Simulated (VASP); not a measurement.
# HfTaCN (R3m) in VASP: further runs

HfTaCN is run at these levels: PBEsol, LDA; tasks: single point.

Everything below comes from runs of VASP 6.6.1. Logs are shortened: lines on timing, memory, paths and dates and some standing lists are left out, and cuts for length are marked.

**1. The cell of the first run**

It takes space group R3m (No. 160, trigonal). The conventional cell has a = 3.194 Å, b = 3.194 Å, c = 15.716 Å, α = 90.00°, β = 90.00°, γ = 120.00°. Within 2.9 Å of Ta (site symmetry 3m) lie 3 C at 2.21 Å and 3 N at 2.28 Å. Hf (site symmetry 3m) has 3 C at 2.26 Å and 3 N at 2.30 Å and 6 Ta at 3.12 to 3.29 Å and 6 Hf at 3.19 Å within 3.3 Å. N (site symmetry 3m) has 3 Ta at 2.28 Å and 3 Hf at 2.30 Å within 3.0 Å. C (site symmetry 3m) has 3 Ta at 2.21 Å and 3 Hf at 2.26 Å within 2.9 Å.

**2. Single point, PBEsol**

Input file INCAR:

```
  ALGO = Normal
  EDIFF = 1E-6
  ENCUT = 600
  GGA = PS
  GGA_COMPAT = False
  ISIF = 2
  ISMEAR = -1
  LASPH = True
  LCHARG = False
  LREAL = False
  LWAVE = False
  NBANDS = 23
  NELM = 120
  PREC = Accurate
  SIGMA = 0.05
```

Input file KPOINTS:

```
k-points
0
Gamma
  10 10 10
```

Input file POSCAR:

```
HfTaCN
1.0
    1.5969572348      0.9220036894      5.2386643376
   -1.5969572348      0.9220036894      5.2386643376
    0.0000000000     -1.8440073788      5.2386643376
Ta Hf N C
1 1 1 1
Direct
    0.2536610000      0.2536610000      0.2536610000
    0.7470770000      0.7470770000      0.7470770000
    0.5017360000      0.5017360000      0.5017360000
    0.9975260000      0.9975260000      0.9975260000
```

Potentials or basis: VASP PAW PBE potentials, release 64 (Ta_pv, Hf_pv, N, C).

Run with:

```bash
$ cat potpaw_PBE.64/Ta_pv/POTCAR potpaw_PBE.64/Hf_pv/POTCAR potpaw_PBE.64/N/POTCAR potpaw_PBE.64/C/POTCAR > POTCAR
$ mpirun -np 1 vasp_std > vasp.out
```

OUTCAR:

```text
EDIFF = 1E-6
   ENCUT = 600
   GGA = PS
   ISIF = 2
   ISMEAR = -1
   LASPH = True
   LREAL = False
   NELM = 120
   PREC = Accurate

 ion  position               nearest neighbor table
   1  0.254  0.254  0.254-   4 2.21   4 2.21   4 2.21   3 2.28   3 2.28   3 2.28   2 3.12   2 3.12
                             2 3.12   2 3.29   2 3.29   2 3.29
   2  0.747  0.747  0.747-   4 2.26   4 2.26   4 2.26   3 2.30   3 2.30   3 2.30   1 3.12   1 3.12
                             1 3.12   1 3.29   1 3.29   1 3.29
   3  0.502  0.502  0.502-   1 2.28   1 2.28   1 2.28   2 2.30   2 2.30   2 2.30
   4  0.998  0.998  0.998-   1 2.21   1 2.21   1 2.21   2 2.26   2 2.26   2 2.26

  LATTYP: Found a trigonal (rhomboedric) cell.
 ALAT       =     5.5537345323
 COS(alpha) =     0.8346339569

  Lattice vectors:

 A1 = (   1.5969572348,   0.9220036894,   5.2386643376)
 A2 = (  -1.5969572348,   0.9220036894,   5.2386643376)
 A3 = (   0.0000000000,  -1.8440073788,   5.2386643376)

Analysis of symmetry for initial positions (statically):
=====================================================================
 Subroutine PRICEL returns:
 Original cell was already a primitive cell.

 Routine SETGRP: Setting up the symmetry group for a
 trigonal (rhombohedral) supercell.

 Subroutine GETGRP returns: Found  6 space group operations
 (whereof  6 operations were pure point group operations)
 out of a pool of 12 trial point group operations.

The static configuration has the point symmetry C_3v.

Analysis of symmetry for dynamics (positions and initial velocities):
=====================================================================
 Subroutine PRICEL returns:
 Original cell was already a primitive cell.

 Routine SETGRP: Setting up the symmetry group for a
 trigonal (rhombohedral) supercell.

 Subroutine GETGRP returns: Found  6 space group operations
 (whereof  6 operations were pure point group operations)
 out of a pool of 12 trial point group operations.

The dynamic configuration has the point symmetry C_3v.

 Subroutine INISYM returns: Found  6 space group operations
 (whereof  6 operations are pure point group operations),
 and found     1 'primitive' translations

----------------------------------------------------------------------------------------

                                     Primitive cell

  volume of cell :      46.2805

  direct lattice vectors                    reciprocal lattice vectors
     1.596957235  0.922003689  5.238664338     0.313095422  0.180765726  0.063629451
    -1.596957235  0.922003689  5.238664338    -0.313095422  0.180765726  0.063629451
     0.000000000 -1.844007379  5.238664338     0.000000000 -0.361531453  0.063629451

  length of vectors
     5.553734532  5.553734532  5.553734532     0.367088134  0.367088134  0.367088134

  position of ions in fractional coordinates (direct lattice)
     0.253661000  0.253661000  0.253661000
     0.747077000  0.747077000  0.747077000
     0.501736000  0.501736000  0.501736000
     0.997526000  0.997526000  0.997526000

  ion indices of the primitive-cell ions
   primitive index   ion index
                 1           1
                 2           2
                 3           3
                 4           4

----------------------------------------------------------------------------------------

 KPOINTS: k-points

Automatic generation of k-mesh.
 Grid dimensions read from file:
 generate k-points for:   10   10   10

 Generating k-lattice:

  Cartesian coordinates                     Fractional coordinates (reciprocal lattice)
     0.031309542  0.018076573  0.006362945     0.100000000 -0.000000000 -0.000000000
    -0.031309542  0.018076573  0.006362945    -0.000000000  0.100000000 -0.000000000
     0.000000000 -0.036153145  0.006362945    -0.000000000 -0.000000000  0.100000000

  Length of vectors
     0.036708813  0.036708813  0.036708813

  Shift w.r.t. Gamma in fractional coordinates (k-lattice)
     0.000000000  0.000000000  0.000000000

 Subroutine IBZKPT returns following result:
 ===========================================

 Found    116 irreducible k-points:

 Following reciprocal coordinates:
            Coordinates               Weight
  0.000000  0.000000  0.000000      1.000000
  0.100000  0.000000 -0.000000      6.000000
  0.200000  0.000000 -0.000000      6.000000
  0.300000  0.000000 -0.000000      6.000000
  0.400000  0.000000  0.000000      6.000000
  0.500000 -0.000000  0.000000      3.000000
[... 16 lines left out ...]
  0.300000  0.300000 -0.000000      6.000000
  0.400000  0.300000  0.000000     12.000000
 [... further k-points ...]
   k-points           NKPTS =    116   k-points in BZ     NKDIM =    116   number of bands    NBANDS=     23
   number of dos      NEDOS =    301   number of ions     NIONS =      4
   total plane-waves  NPLWV = 110592
   dimension x,y,z NGX =    48 NGY =   48 NGZ =   48
   dimension x,y,z NGXF=    96 NGYF=   96 NGZF=   96
   ions per type =               1   1   1   1
   NGX,Y,Z   is equivalent  to a cutoff of  14.37, 14.37, 14.37 a.u.
   NGXF,Y,Z  is equivalent  to a cutoff of  28.74, 28.74, 28.74 a.u.
 SYSTEM =  unknown system
   PREC   = accura    normal or accurate (medium, high low for compatibility)
   ISTART =      0    job   : 0-new  1-cont  2-samecut
   ICHARG =      2    charge: 1-file 2-atom 10-const
   ISPIN  =      1    spin polarized calculation?
   LNONCOLLINEAR =      F non collinear calculations
   LSORBIT =      F    spin-orbit coupling
   LASPH  =      T    aspherical Exc in radial PAW
   ENCUT  =  600.0 eV  44.10 Ry    6.64 a.u.  11.09 11.09 11.09*2*pi/ulx,y,z
   NELM   =    120;   NELMIN=  2; NELMDL= -5     # of ELM steps
   EDIFF  = 0.1E-05   stopping-criterion for ELM
   LREAL  =      F    real-space projection
   EDIFFG = 0.1E-04   stopping-criterion for IOM
   NSW    =      0    number of steps for IOM
   IBRION =     -1    ionic relax: 0-MD 1-quasi-New 2-CG
   NFREE  =      0    steps in history (QN), initial steepest desc. (CG)
   ISIF   =      2    stress and relaxation
   ISYM   =      2    0-nonsym 1-usesym 2-fastsym
   POTIM  = 0.5000    time-step for ionic-motion
   TEBEG  =    0.0;   TEEND  =   0.0 temperature during run
   PSTRESS=    0.0 pullay stress
   NELECT =      30.0000    total number of electrons
   NUPDOWN=      -1.0000    fix difference up-down
   EMIN   =  10.00;   EMAX   =-10.00  energy-range for DOS
   EFERMI =   0.00;   METHOD = LEGACY
   ISMEAR =    -1;   SIGMA  =   0.05  broadening in eV -4-tet -1-fermi 0-gaus
   EFERMI_NEDOS =   21; number of points for ismear=-14 and -15
   IALGO  =     38    algorithm
   IMIX   =      4    mixing-type and parameters
     AMIX     =   0.40;   BMIX     =  1.00
     AMIX_MAG =   1.60;   BMIX_MAG =  1.00
  volume/ion in A,a.u.               =      11.57        78.08
  Fermi-wavevector in a.u.,A,eV,Ry     =   1.416824  2.677410 27.312214  2.007391
  Thomas-Fermi vector in A             =   2.538118
   LORBIT       =      0    0 simple, 1 ext, 2 COOP (PROOUT), +10 PAW based schemes
   GGA     = PS    functional components
   LHFCALC =     F    Hartree Fock is set to
   AEXX    =    0.0000 exact exchange contribution
   IVDW    =     0    specifies the selected vdW correction
   LEPSILON=     F    determine dielectric tensor
   LRPA    =     F    only Hartree local field effects (RPA)
 non-spin polarized calculation
  energy-cutoff  :      600.00
  volume of cell :       46.28
 maximum number of plane-waves:      1568
 NGX is ok and might be reduce to    48
   NGX = 23   NGY = 23   NGZ = 23

 number of electron      30.0000000 magnetization

 Free energy of the ion-electron system (eV)
  ---------------------------------------------------
  ext. energy  EPLUGINS =         0.00000000
  ---------------------------------------------------
  free energy    TOTEN  =       -46.23959598 eV

  energy without entropy =      -46.23125103  energy(sigma->0) =      -46.23542351

 E-fermi :   7.8112     XC(G=0): -12.9692

 val. band max:        7.7904871863   @ k =   0.1000   0.0000  -0.0000
 cond. band min:       7.8240073978   @ k =   0.2000   0.2000   0.1000
 fundamental gap:      0.0335202115
 Fermi energy:         7.8112355251

 k-point     1 :       0.0000    0.0000    0.0000
  band No.  band energies     occupation
      1     -27.6992      2.00000
      2     -27.4331      2.00000
      3     -27.4331      2.00000
      4     -23.3069      2.00000
      5     -22.8688      2.00000
      6     -22.8688      2.00000
[... 15 lines left out ...]
     22      11.3379      0.00000
     23      11.8066      0.00000

 k-point     2 :       0.1000    0.0000   -0.0000
  band No.  band energies     occupation
      1     -27.6885      2.00000
      2     -27.4804      2.00000
      3     -27.4437      2.00000
      4     -23.2976      2.00000
      5     -22.9395      2.00000
      6     -22.8840      2.00000
[... 15 lines left out ...]
     22      11.5168      0.00000
     23      12.4791      0.00000

 k-point     3 :       0.2000    0.0000   -0.0000
  band No.  band energies     occupation
      1     -27.6607      2.00000
      2     -27.6020      2.00000
      3     -27.4713      2.00000
      4     -23.2731      2.00000
      5     -23.1194      2.00000
      6     -22.9233      2.00000
[... 15 lines left out ...]
     22      11.7733      0.00000
     23      14.4063      0.00000

 k-point     4 :       0.3000    0.0000   -0.0000
  band No.  band energies     occupation
      1     -27.7495      2.00000
      2     -27.6252      2.00000
      3     -27.5052      2.00000
      4     -23.3350      2.00000
      5     -23.2401      2.00000
      6     -22.9715      2.00000
[... 15 lines left out ...]
     22      12.3685      0.00000
     23      14.3858      0.00000

 k-point     5 :       0.4000    0.0000    0.0000
  band No.  band energies     occupation
      1     -27.8654      2.00000
      2     -27.5970      2.00000
      3     -27.5324      2.00000
      4     -23.5012      2.00000
      5     -23.2148      2.00000
      6     -23.0101      2.00000
[... 15 lines left out ...]
     22      12.9066      0.00000
     23      15.1600      0.00000

 k-point     6 :       0.5000   -0.0000    0.0000
  band No.  band energies     occupation
      1     -27.9091      2.00000
      2     -27.5861      2.00000
      3     -27.5427      2.00000
      4     -23.5634      2.00000
      5     -23.2048      2.00000
      6     -23.0247      2.00000
[... 15 lines left out ...]
     22      13.4131      0.00000
     23      14.7435      0.00000

 k-point     7 :       0.1000    0.1000   -0.0000
  band No.  band energies     occupation
      1     -27.6880      2.00000
      2     -27.4804      2.00000
      3     -27.4438      2.00000
      4     -23.2990      2.00000
      5     -22.9394      2.00000
      6     -22.8838      2.00000
[... 353 lines left out ...]
     22      13.7355      0.00000
     23      14.9094      0.00000

 k-point    21 :      -0.3000    0.2000   -0.0000
  band No.  band energies     occupation
      1     -27.8320      2.00000
      2     -27.6258      2.00000
      3     -27.5896      2.00000
      4     -23.4504      2.00000
      5     -23.2006      2.00000
      6     -23.1400      2.00000
[... 15 lines left out ...]
     22      13.4366      0.00000
     23      14.0722      0.00000

 k-point    22 :      -0.2000    0.2000    0.0000
  band No.  band energies     occupation
      1     -27.7728      2.00000
      2     -27.6119      2.00000
      3     -27.5667      2.00000
      4     -23.3668      2.00000
      5     -23.2226      2.00000
      6     -23.0579      2.00000
[... 15 lines left out ...]
     22      13.7097      0.00000
     23      14.1665      0.00000

 k-point    23 :       0.3000    0.3000   -0.0000
  band No.  band energies     occupation
      1     -27.7521      2.00000
      2     -27.6273      2.00000
      3     -27.5058      2.00000
      4     -23.3307      2.00000
      5     -23.2336      2.00000
      6     -22.9699      2.00000
[... 15 lines left out ...]
     22      13.7726      0.00000
     23      14.4585      0.00000

 k-point    24 :       0.4000    0.3000    0.0000
  band No.  band energies     occupation
      1     -27.8137      2.00000
      2     -27.6100      2.00000
      3     -27.5455      2.00000
      4     -23.4125      2.00000
      5     -23.2140      2.00000
      6     -23.0271      2.00000
[... 15 lines left out ...]
     22      13.7980      0.00000
     23      14.6076      0.00000

 [... further k-points ...]

------------------------ aborting loop because EDIFF is reached ----------------------------------------

  FORCE on cell =-STRESS in cart. coord.  units (eV):
  Direction    XX          YY          ZZ          XY          YZ          ZX
  --------------------------------------------------------------------------------------
  -------------------------------------------------------------------------------------
  Total       -2.5486301     -2.5486301     -2.4149117      0.0000000      0.0000000      0.0000000
  in kB      -88.2306802    -88.2306802    -83.6014995      0.0000000      0.0000000      0.0000000
  external PRESSURE =     -86.6876200 kB  Pullay stress =       0.0000000 kB

 VOLUME and BASIS-vectors are now :
 -----------------------------------------------------------------------------
  energy-cutoff  :      600.00
  volume of cell :       46.28
      direct lattice vectors                 reciprocal lattice vectors
     1.596957235  0.922003689  5.238664338     0.313095422  0.180765726  0.063629451
    -1.596957235  0.922003689  5.238664338    -0.313095422  0.180765726  0.063629451
     0.000000000 -1.844007379  5.238664338     0.000000000 -0.361531453  0.063629451

 POSITION                                       TOTAL-FORCE (eV/Angst)
 -----------------------------------------------------------------------------------
      0.00000      0.00000      3.98653         0.000000     -0.000000     -0.148524
      0.00000      0.00000     11.74106         0.000000     -0.000000      0.126496
      0.00000      0.00000      7.88528         0.000000      0.000000     -0.014427
      0.00000      0.00000     15.67711         0.000000      0.000000      0.036455
 -----------------------------------------------------------------------------------
    total drift:                                0.000000     -0.000000     -0.000185

  FREE ENERGIE OF THE ION-ELECTRON SYSTEM (eV)
  ---------------------------------------------------
  free  energy   TOTEN  =       -46.2395959825 eV

  energy  without entropy=      -46.2312510334  energy(sigma->0) =      -46.23542351
```

Run time: 15 min. Hardware: 1 thread of Intel Xeon 8259CL, shared host; peak memory 0.45 GiB.

What came out:

```yaml
Free_energy: -46.2396 eV
Pressure: -8.7 GPa
Largest_force: 0.149 eV/Å
Band_gap_on_the_k_mesh: zero (bands 15 and 16 overlap by 1.88 eV)
```

Forces in eV/Å, atoms in the order of the input:
```
Ta   0.000  0.000 -0.149
Hf   0.000  0.000  0.126
N    0.000  0.000 -0.014
C    0.000  0.000  0.036
```

Levels at points of the mesh, in eV from the Fermi level:
```tsv
k point	band 12	band 13	band 14	band 15	band 16	band 17	band 18	band 19
(0.00, 0.00, 0.00)	-1.81	-1.65	-1.65	-0.75	-0.75	-0.67	1.43	1.43
(0.50, 0.00, 0.00)	-4.87	-4.48	-3.72	-1.17	0.33	2.92	3.17	4.88
(0.50, 0.50, 0.00)	-4.48	-3.92	-2.55	-2.45	2.71	3.00	3.49	3.61
(0.50, 0.50, 0.50)	-4.80	-3.70	-3.70	0.22	0.22	0.41	1.00	1.85
```

Caveat: the cell stands under tension; the PAW data sets were made with another functional, which shifts forces and pressure a little; spin-orbit coupling is left out, which moves the levels of the heavy elements.

**3. Single point, LDA**

Input file INCAR:

```
SYSTEM = HfTaCN
PREC = Accurate
ENCUT = 600
EDIFF = 1E-6
ISMEAR = -1
SIGMA = 0.05
LREAL = .FALSE.
LASPH = .TRUE.
NELM = 120
ALGO = Normal
ISIF = 2
LWAVE = .FALSE.
LCHARG = .TRUE.
GGA = CA
LELF = .TRUE.
LVHAR = .TRUE.
NBANDS = 23
GGA_COMPAT = .FALSE.
```

Input file KPOINTS:

```
regular mesh
0
G
  10 10 10
  0 0 0
```

POSCAR is that of step 2.

Potentials or basis: VASP PAW LDA potentials, release 64 (Ta_pv, Hf_pv, N, C).

Run with:

```bash
$ cat potpaw_LDA.64/Ta_pv/POTCAR potpaw_LDA.64/Hf_pv/POTCAR potpaw_LDA.64/N/POTCAR potpaw_LDA.64/C/POTCAR > POTCAR
$ mpirun -np 1 vasp_std > vasp.out
```

Run time: 12 min. Hardware: 1 thread of Intel Xeon 8259CL, shared host; peak memory 0.41 GiB.

Results (log left out):

```yaml
Free_energy: -47.8121 eV
Pressure: -13.7 GPa
Largest_force: 0.155 eV/Å
Band_gap_on_the_k_mesh: zero (bands 15 and 16 overlap by 1.88 eV)
```

Forces on the atoms (eV/Å):
```
Ta   0.000  0.000 -0.155
Hf   0.000  0.000  0.131
N    0.000  0.000 -0.010
C    0.000  0.000  0.034
```

Stress tensor (GPa, compression positive):
```
-13.91   0.00   0.00
  0.00 -13.91   0.00
  0.00   0.00 -13.39
```

Levels at points of the mesh, in eV from the Fermi level:
| k point | band 13 | band 14 | band 15 | band 16 | band 17 | band 18 |
| --- | --- | --- | --- | --- | --- | --- |
| (0.00, 0.00, 0.00) | -1.63 | -1.63 | -0.76 | -0.76 | -0.68 | 1.40 |
| (0.50, 0.00, 0.00) | -4.42 | -3.69 | -1.15 | 0.33 | 2.88 | 3.14 |
| (0.50, 0.50, 0.00) | -3.90 | -2.50 | -2.41 | 2.68 | 2.97 | 3.45 |
| (0.50, 0.50, 0.50) | -3.69 | -3.69 | 0.21 | 0.21 | 0.44 | 1.03 |

Caveat: the cell stands under tension; spin-orbit coupling is left out, which moves the levels of the heavy elements.

The gap in the log of VASP goes by the Fermi energy; the results here count the filled bands.